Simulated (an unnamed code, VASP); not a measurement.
# Cross-check of PbC2 between VASP and the unnamed code, part 2 of 2

Wanted: the spread between two codes on one cell, functional and k mesh. The cell is invented: As first built, before any earlier steps moved the atoms: it takes the CaC2 structure with some of its atoms replaced by other elements, volume scaled by an estimate. It may not be a known or stable phase. The cell comes out of the VASP series on this material, whose earlier steps may have relaxed, scaled or displaced it; both programs get it as it stands.

VASP 6.6.1 and the unnamed code.

So far: The starting structure; the unnamed code: band structure, HSE06.

**3. VASP: band structure, HSE06**

Level of this step: HSE06; plane waves and PAW (Pb_d, C); invented cell (VASP).

The same cell, functional, mesh and smearing now go to VASP, with its own data sets and cutoff.

Lines of VASP's logs that name or quote its potential files are left out.

Contents of INCAR:

```
SYSTEM = PbC2
PREC = Accurate
ENCUT = 520
EDIFF = 1E-06
NELM = 100
ISMEAR = 0
SIGMA = 0.02
LREAL = .FALSE.
ALGO = Normal
LHFCALC = .TRUE.
AEXX = 0.25
GGA = PE
HFSCREEN = 0.2
LASPH = .TRUE.
PRECFOCK = Fast
LORBIT = 11
LWAVE = .FALSE.
LCHARG = .FALSE.
KPAR = 4
```

Contents of POSCAR:

```
PbC2
1.0
   -2.0641848795      2.0641848795      3.3773085415
    2.0641848795     -2.0641848795      3.3773085415
    2.0641848795      2.0641848795     -3.3773085415
Pb C
1 2
Direct
    0.0000000000      0.0000000000      0.0000000000
    0.5940435273      0.5940435273      0.0000000000
    0.4059564727      0.4059564727      0.0000000000
```

Contents of KPOINTS:

```
Automatic mesh
0
Gamma
5 5 5
0 0 0
```

Contents of KPOINTS_OPT:

```
Line mode
6
Line-mode
Reciprocal
  0.00000000   0.00000000   0.00000000 GAMMA
  0.00000000   0.00000000   0.50000000 X

  0.00000000   0.00000000   0.50000000 X
 -0.18677800   0.18677800   0.50000000 Y

 -0.18677800   0.18677800   0.50000000 Y
 -0.34338900   0.34338900   0.34338900 S

 -0.34338900   0.34338900   0.34338900 S
  0.00000000   0.00000000   0.00000000 GAMMA

  0.00000000   0.00000000   0.00000000 GAMMA
  0.50000000   0.50000000  -0.50000000 Z

  0.50000000   0.50000000  -0.50000000 Z
  0.34338900   0.65661100  -0.34338900 S1

  0.34338900   0.65661100  -0.34338900 S1
  0.00000000   0.50000000   0.00000000 N

  0.00000000   0.50000000   0.00000000 N
  0.25000000   0.25000000   0.25000000 P

  0.25000000   0.25000000   0.25000000 P
  0.50000000   0.50000000  -0.18677800 Y1

  0.50000000   0.50000000  -0.18677800 Y1
  0.50000000   0.50000000  -0.50000000 Z

  0.00000000   0.00000000   0.50000000 X
  0.25000000   0.25000000   0.25000000 P
```

The projector-augmented-wave data sets are Pb_d and C (PBE family, release 64).

On the command line:

```console
mpirun -np 4 vasp_std
```

Numbers of over 12 decimals in the logs are rounded to 6 here.

The program printed:

```text
[banner, memory and clock lines left out]
running    4 mpi-ranks, on    1 nodes
 distrk:  each k-point on    1 cores,    4 groups
 distr:  one band on    1 cores,    1 groups

 POSCAR found type information on POSCAR PbC
 POSCAR found :  2 types and       3 ions
 LDA part: xc-table for (Slater+PW92), standard interpolation
 found WAVECAR, reading the header
 POSCAR, INCAR and KPOINTS ok, starting setup
 FFT: planning ... GRIDC
 FFT: planning ... GRID_SOFT
 FFT: planning ... GRID
 reading WAVECAR
 the WAVECAR file was read successfully
 initial charge from wavefunction
 entering main loop
       N       E                     dE             d eps       ncg     rms          rms(c)
DAV:   1    -0.214325056072E+02   -0.21433E+02   -0.66593E-01   626   0.950E+00    0.697E-01
DAV:   2    -0.214387284173E+02   -0.62228E-02   -0.40677E-02   736   0.147E+00    0.435E-01
DAV:   3    -0.214380931847E+02    0.63523E-03   -0.23816E-03   821   0.595E-01    0.240E-01
DAV:   4    -0.214377907926E+02    0.30239E-03   -0.27976E-04   817   0.220E-01    0.135E-01
DAV:   5    -0.214377056254E+02    0.85167E-04   -0.95457E-05   715   0.107E-01    0.761E-02
DAV:   6    -0.214376821596E+02    0.23466E-04   -0.22160E-05   709   0.514E-02    0.427E-02
DAV:   7    -0.214376751697E+02    0.69899E-05   -0.50118E-06   701   0.255E-02    0.240E-02
DAV:   8    -0.214376734765E+02    0.16932E-05   -0.16376E-06   438   0.140E-02    0.137E-02
DAV:   9    -0.214376733039E+02    0.17269E-06   -0.68168E-07   340   0.936E-03
   1 F= -.21437673E+02 E0= -.21437673E+02  d E =-.508610E-15
 Start KPOINTS_OPT (optional k-point list driver)
k-point batch [1-18\66]
       N       E                     dE             ncg
DAV:   1     0.678148216021E+03   -0.10294E+05      548
DAV:   2    -0.286228909244E+04   -0.35404E+04      617
DAV:   3    -0.321166065295E+04   -0.34937E+03      652
DAV:   4    -0.322872682713E+04   -0.17066E+02      697
DAV:   5    -0.322918473509E+04   -0.45791E+00      783
DAV:   6    -0.322920496076E+04   -0.20226E-01      811
DAV:   7    -0.322920538180E+04   -0.42104E-03      727
DAV:   8    -0.322920538907E+04   -0.72623E-05      653
DAV:   9    -0.322920538932E+04   -0.25741E-06      543
[...]
k-point batch [55-66\66]
       N       E                     dE             ncg
DAV:   1     0.492616420363E+04   -0.82933E+04      360
DAV:   2     0.259274078099E+04   -0.23334E+04      416
DAV:   3     0.235855947052E+04   -0.23418E+03      395
DAV:   4     0.234594747259E+04   -0.12612E+02      495
DAV:   5     0.234556270473E+04   -0.38477E+00      546
DAV:   6     0.234554870401E+04   -0.14001E-01      557
DAV:   7     0.234554846694E+04   -0.23707E-03      504
DAV:   8     0.234554846294E+04   -0.39995E-05      415
DAV:   9     0.234554846271E+04   -0.22947E-06      390
```

From OUTCAR (step 3):

```text
ion  position               nearest neighbor table
   1  0.000  0.000  0.000-   2 2.74   3 2.74   2 2.99   3 2.99   2 2.99   2 2.99   2 2.99   3 2.99
                             3 2.99   3 2.99
   2  0.594  0.594  0.000-   3 1.27   1 2.74   1 2.99   1 2.99   1 2.99   1 2.99
   3  0.406  0.406  0.000-   2 1.27   1 2.74   1 2.99   1 2.99   1 2.99   1 2.99

  LATTYP: Found a body centered tetragonal cell.
 ALAT       =     4.1283697590
 C/A-ratio  =     1.6361463428

 Subroutine GETGRP returns: Found 16 space group operations
 (whereof 16 operations were pure point group operations)

The static configuration has the point symmetry D_4h.

 Found     18 irreducible k-points:

   k-points           NKPTS =     18   k-points in BZ     NKDIM =    125   number of bands    NBANDS=     15

   dimension x,y,z NGX =    36 NGY =   36 NGZ =   36
   dimension x,y,z NGXF=    72 NGYF=   72 NGZF=   72

   ENCUT  =  520.0 eV  38.22 Ry    6.18 a.u.   8.30  8.30  8.30*2*pi/ulx,y,z

   NELECT =      22.0000    total number of electrons

 k-points in reciprocal lattice and weights: Automatic mesh
   0.00000000  0.00000000  0.00000000       0.008
   0.20000000  0.00000000  0.00000000       0.064
   0.40000000  0.00000000 -0.00000000       0.064
   0.20000000  0.20000000  0.00000000       0.064
   0.40000000  0.20000000 -0.00000000       0.128
  -0.40000000  0.20000000  0.00000000       0.128
  -0.20000000  0.20000000  0.00000000       0.032
   0.40000000  0.40000000 -0.00000000       0.064
  -0.40000000  0.40000000  0.00000000       0.032
[...]
-0.40000000  0.40000000  0.40000000       0.032
  -0.40000000 -0.40000000  0.40000000       0.016

  exchange ACFDT corr.  =         0.00000000  see jH, gK, PRB 81, 115126

 average (electrostatic) potential at core
       1 -87.3839       2 -46.1804       3 -46.1804

 E-fermi :   3.1886

 k-point     1 :       0.0000    0.0000    0.0000
  band No.  band energies     occupation
    ...
      7      -4.8878      2.00000
      8      -1.1370      2.00000
      9       0.6388      2.00000
     10       0.6388      2.00000
     11       3.0009      2.00000
     12       7.9388      0.00000
     13       8.1805      0.00000
     14       8.1805      0.00000
     15       9.7698      0.00000

 k-point     2 :       0.2000    0.0000    0.0000
  band No.  band energies     occupation
    ...
      7      -5.1648      2.00000
      8      -1.0695      2.00000
      9       0.5843      2.00000
     10       0.7330      2.00000
     11       2.5079      2.00000
     12       7.2345      0.00000
     13       7.9594      0.00000
     14       8.0889      0.00000
     15       9.4037      0.00000

 k-point     3 :       0.4000    0.0000   -0.0000
  band No.  band energies     occupation
    ...
      7      -5.6047      2.00000
      8      -0.8769      2.00000
      9      -0.0341      2.00000
     10       0.9133      2.00000
     11       2.4420      2.00000
     12       6.0136      0.00000
     13       7.2207      0.00000
     14       7.4439      0.00000
     15      10.0447      0.00000

  energy-cutoff  :      520.00
  volume of cell :       57.56
      direct lattice vectors                 reciprocal lattice vectors
    -2.064184879  2.064184879  3.377308542     0.000000000  0.242226365  0.148046882
     2.064184879 -2.064184879  3.377308542     0.242226365  0.000000000  0.148046882
     2.064184879  2.064184879 -3.377308542     0.242226365  0.242226365  0.000000000

 POSITION                                       TOTAL-FORCE (eV/Angst)
 -----------------------------------------------------------------------------------
      0.00000      0.00000      0.00000        -0.000000     -0.000000     -0.000000
      0.00000      0.00000      4.01254         0.000000      0.000000     -0.774867
      0.00000      0.00000      2.74208        -0.000000     -0.000000      0.774867
 -----------------------------------------------------------------------------------
    total drift:                                0.000001      0.000000      0.000000

  FREE ENERGIE OF THE ION-ELECTRON SYSTEM (eV)
  ---------------------------------------------------
  free  energy   TOTEN  =       -21.4376733039 eV

  energy  without entropy=      -21.4376733039  energy(sigma->0) =      -21.43767330

 total charge
# of ion       s       p       d       tot
------------------------------------------
    1        1.560   0.379   9.849  11.788
    2        0.949   1.518   0.000   2.467
    3        0.949   1.518   0.000   2.467
--------------------------------------------------
tot          3.459   3.415   9.849  16.723

[... 3 further parts left out ...]
```

**4. Comparison**

Known differences besides the PAW data sets themselves: exact exchange at q = 0 is treated differently, which shows on coarse meshes; VASP keeps PBE cores, the unnamed code makes them for the functional; the cutoff is 420 eV in the unnamed code and 520 eV in VASP; VASP takes a coarser grid for exact exchange (PRECFOCK = Fast). Total energies have different zeros and are not compared.

Compared:

```
                     quantity  unnamed  VASP  difference
gap over the path points (eV)   2.493  2.497      -0.004
```

Forces (eV/Å; atoms numbered as in POSCAR):

| atom | unnamed code x, y, z | VASP x, y, z |
| --- | --- | --- |
| Pb1 | 0.000, 0.000, 0.000 | 0.000, 0.000, 0.000 |
| C2 | 0.000, 0.000, -0.910 | 0.000, 0.000, -0.775 |
| C3 | 0.000, 0.000, 0.910 | 0.000, 0.000, 0.775 |

Levels at points of the path, from each program's valence-band top (eV; 4 filled, then empty):

```csv
k (reciprocal lattice),unnamed code,VASP
0.000 0.000 0.000,-4.40 -2.61 -2.61 -0.26 4.68 4.92,-4.39 -2.62 -2.62 -0.26 4.68 4.92
0.000 0.000 0.500,-5.45 -5.01 -3.72 -0.76 3.02 5.77,-5.44 -5.01 -3.72 -0.75 3.02 5.78
-0.187 0.187 0.500,-6.00 -4.58 -2.29 -0.73 3.59 4.17,-6.00 -4.58 -2.29 -0.73 3.59 4.17
-0.343 0.343 0.343,-6.44 -2.86 -2.08 -1.37 4.19 4.32,-6.43 -2.87 -2.08 -1.37 4.19 4.32
-0.137 0.137 0.137,-4.80 -2.35 -2.34 0.00 3.37 3.87,-4.79 -2.36 -2.35 0.00 3.38 3.87
0.000 0.000 0.000,-4.40 -2.61 -2.61 -0.26 4.68 4.92,-4.39 -2.62 -2.62 -0.26 4.68 4.92
0.500 0.500 -0.500,-7.05 -3.48 -3.48 -1.02 6.18 6.46,-7.04 -3.48 -3.48 -1.01 6.19 6.46
0.343 0.657 -0.343,-6.44 -2.86 -2.08 -1.37 4.19 4.32,-6.43 -2.87 -2.08 -1.37 4.19 4.32
0.000 0.500 0.000,-4.05 -3.49 -2.30 -0.75 2.49 3.80,-4.05 -3.48 -2.31 -0.75 2.50 3.80
0.250 0.250 0.250,-4.43 -4.43 -3.48 -2.92 4.29 4.29,-4.43 -4.43 -3.48 -2.91 4.29 4.29
```

The forces differ by 64 meV/Å r.m.s., which is 17.4 % of the r.m.s. force of 0.37 eV/Å (both taken over all components). Among the levels compared (up to four filled and three empty ones at each point), filled levels agree within 9 meV and empty ones within 5 meV.

**5. Further runs**

The difference is large enough to ask for its cause, so further runs change the set-up of one program at a time, as the table lists.

```
                                        run  r.m.s. force difference (% of the r.m.s. force)
                                   as above                                               17
         cores kept as stored, as VASP does                                               20
norm-conserving potentials (cutoff 1116 eV)                                               19
```

Wall times of the further runs, in the table's order: the unnamed code 26 s and the unnamed code 1.7 min, on 4 threads of Intel Xeon Platinum 8488C (Sapphire Rapids), shared host.

**6. Results**

```yaml
r_m_s_force_difference_band_structure_hse06: 17 % of the r.m.s. force
```

**Reading.** The r.m.s. force difference is 17 % of the r.m.s. force (band structure, HSE06), beyond the 3 % picked in this series as the mark of a large difference. For band structure, HSE06: no further run halves the r.m.s. force difference; only the unnamed code's side was varied. 1 further run on this material is not shown. How closely two codes agree says nothing of how well the functional describes the real material.

[Lines on the potential files, build, host, timing and source positions are cut from VASP's logs without a mark.]

[Logs are printed without paths, hosts, clocks, repeated set-up lines and the standing remarks that a program may print on its own settings, such as how far it seeks lower states.]

[Hosts, paths, dates, database ids (printed as entryN), source tags and the programs' standing remarks are cut or masked in the printed files.]
